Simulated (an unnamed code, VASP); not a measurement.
**Si in VASP and in the unnamed code**

Contents of INCAR:

```
PREC = Accurate
ENCUT = 520
EDIFF = 1E-6
ISMEAR = 0
SIGMA = 0.05
LREAL = F
LASPH = T
NELM = 60
ALGO = Normal
ISIF = 2
LWAVE = F
LCHARG = T
GGA = PE
LELF = T
LVHAR = T
NBANDS = 16
```

Contents of KPOINTS:

```
Automatic mesh
0
Gamma
  8 8 6
```

Contents of POSCAR:

```
Si
1.0
    0.0000000000     -2.7347607592     -2.7347607592
    0.0000000000      2.7347607592     -2.7347607592
    5.4695215184      0.0000000000      0.0000000000
Si
4
Direct
    0.5078046469      0.4913705121      0.0000000000
   -0.0078046469      0.0086294879      0.5000000000
    0.9921953531      0.4913705121      0.2500000000
    0.5078046469      0.0086294879      0.7500000000
```

Input for the unnamed code:

```yaml
crystal:
  lattice:
    - [0.0, -2.7347607592, -2.7347607592]
    - [0.0, 2.7347607592, -2.7347607592]
    - [5.4695215184, 0.0, 0.0]
  atoms:
    - { symbol: Si, position: [0.5078046469, 0.4913705121, 0.0] }
    - { symbol: Si, position: [-0.0078046469, 0.0086294879, 0.5] }
    - { symbol: Si, position: [0.9921953531, 0.4913705121, 0.25] }
    - { symbol: Si, position: [0.5078046469, 0.0086294879, 0.75] }
basis:
  ecutwfc: 420
kpoints:
  mp_grid: { grid: [8, 8, 6] }
hamiltonian:
  xc: pbe
  pseudopotentials: { kind: paw, paw: { folder: soft_1 } }
scf:
  occupations: { method: gaussian, width: 0.05 }
output:
  forces: true
  stress: true
  eigenvalues: true
```

Change from the starting cell: mode 4 frozen in at +0.000 Å and mode 9 at -0.045 Å (largest displacements).

Alike in both runs: task single point; functional PBE; k mesh 8 × 8 × 6; occupations gaussian, width 0.05 eV; no spin polarisation.

|  | VASP | unnamed code |
| --- | --- | --- |
| version | VASP 6.6.1 | unnamed code |
| potentials or method | VASP PAW PBE potentials, release 64 (Si), cutoff 520 eV | scalar-relativistic, plane waves, PAW |
| valence electrons in the cell | 16 | 16 |

VASP gave:

```
gap on the k mesh at the Fermi level (eV)                     : 0.57
least direct gap on the mesh (eV)                             : 0.70
pressure (GPa)                                                : 0.3
traceless stress, the component that is largest in VASP (GPa) : 0.16
rms of the force components (eV/Å)                            : 0.536
```

**Question.** Estimate the unnamed code's values.

**Answer.** gap on the k mesh at the Fermi level (eV): 0.57; least direct gap on the mesh (eV): 0.70; pressure (GPa): 0.4; traceless stress, the component that is largest in VASP (GPa): 0.16; rms of the force components (eV/Å): 0.537.

Atom by atom the forces differ by 0.001 eV/Å (rms over components). With one functional, cell and mesh, what is left measures potentials, basis and numerics.

Run times:

- unnamed code: 20 s of wall time on 1 thread of an Arm Neoverse N1, started by `dft run input.yaml --threads 1 --pin off --max-ram 2048MiB --backend cpu --events-out ev --progress --plain --runs-dir out`.

Each run was timed once on a host shared with other jobs, which can slow it. A run may also have computed things that aren't shown. The unnamed code was a development build.
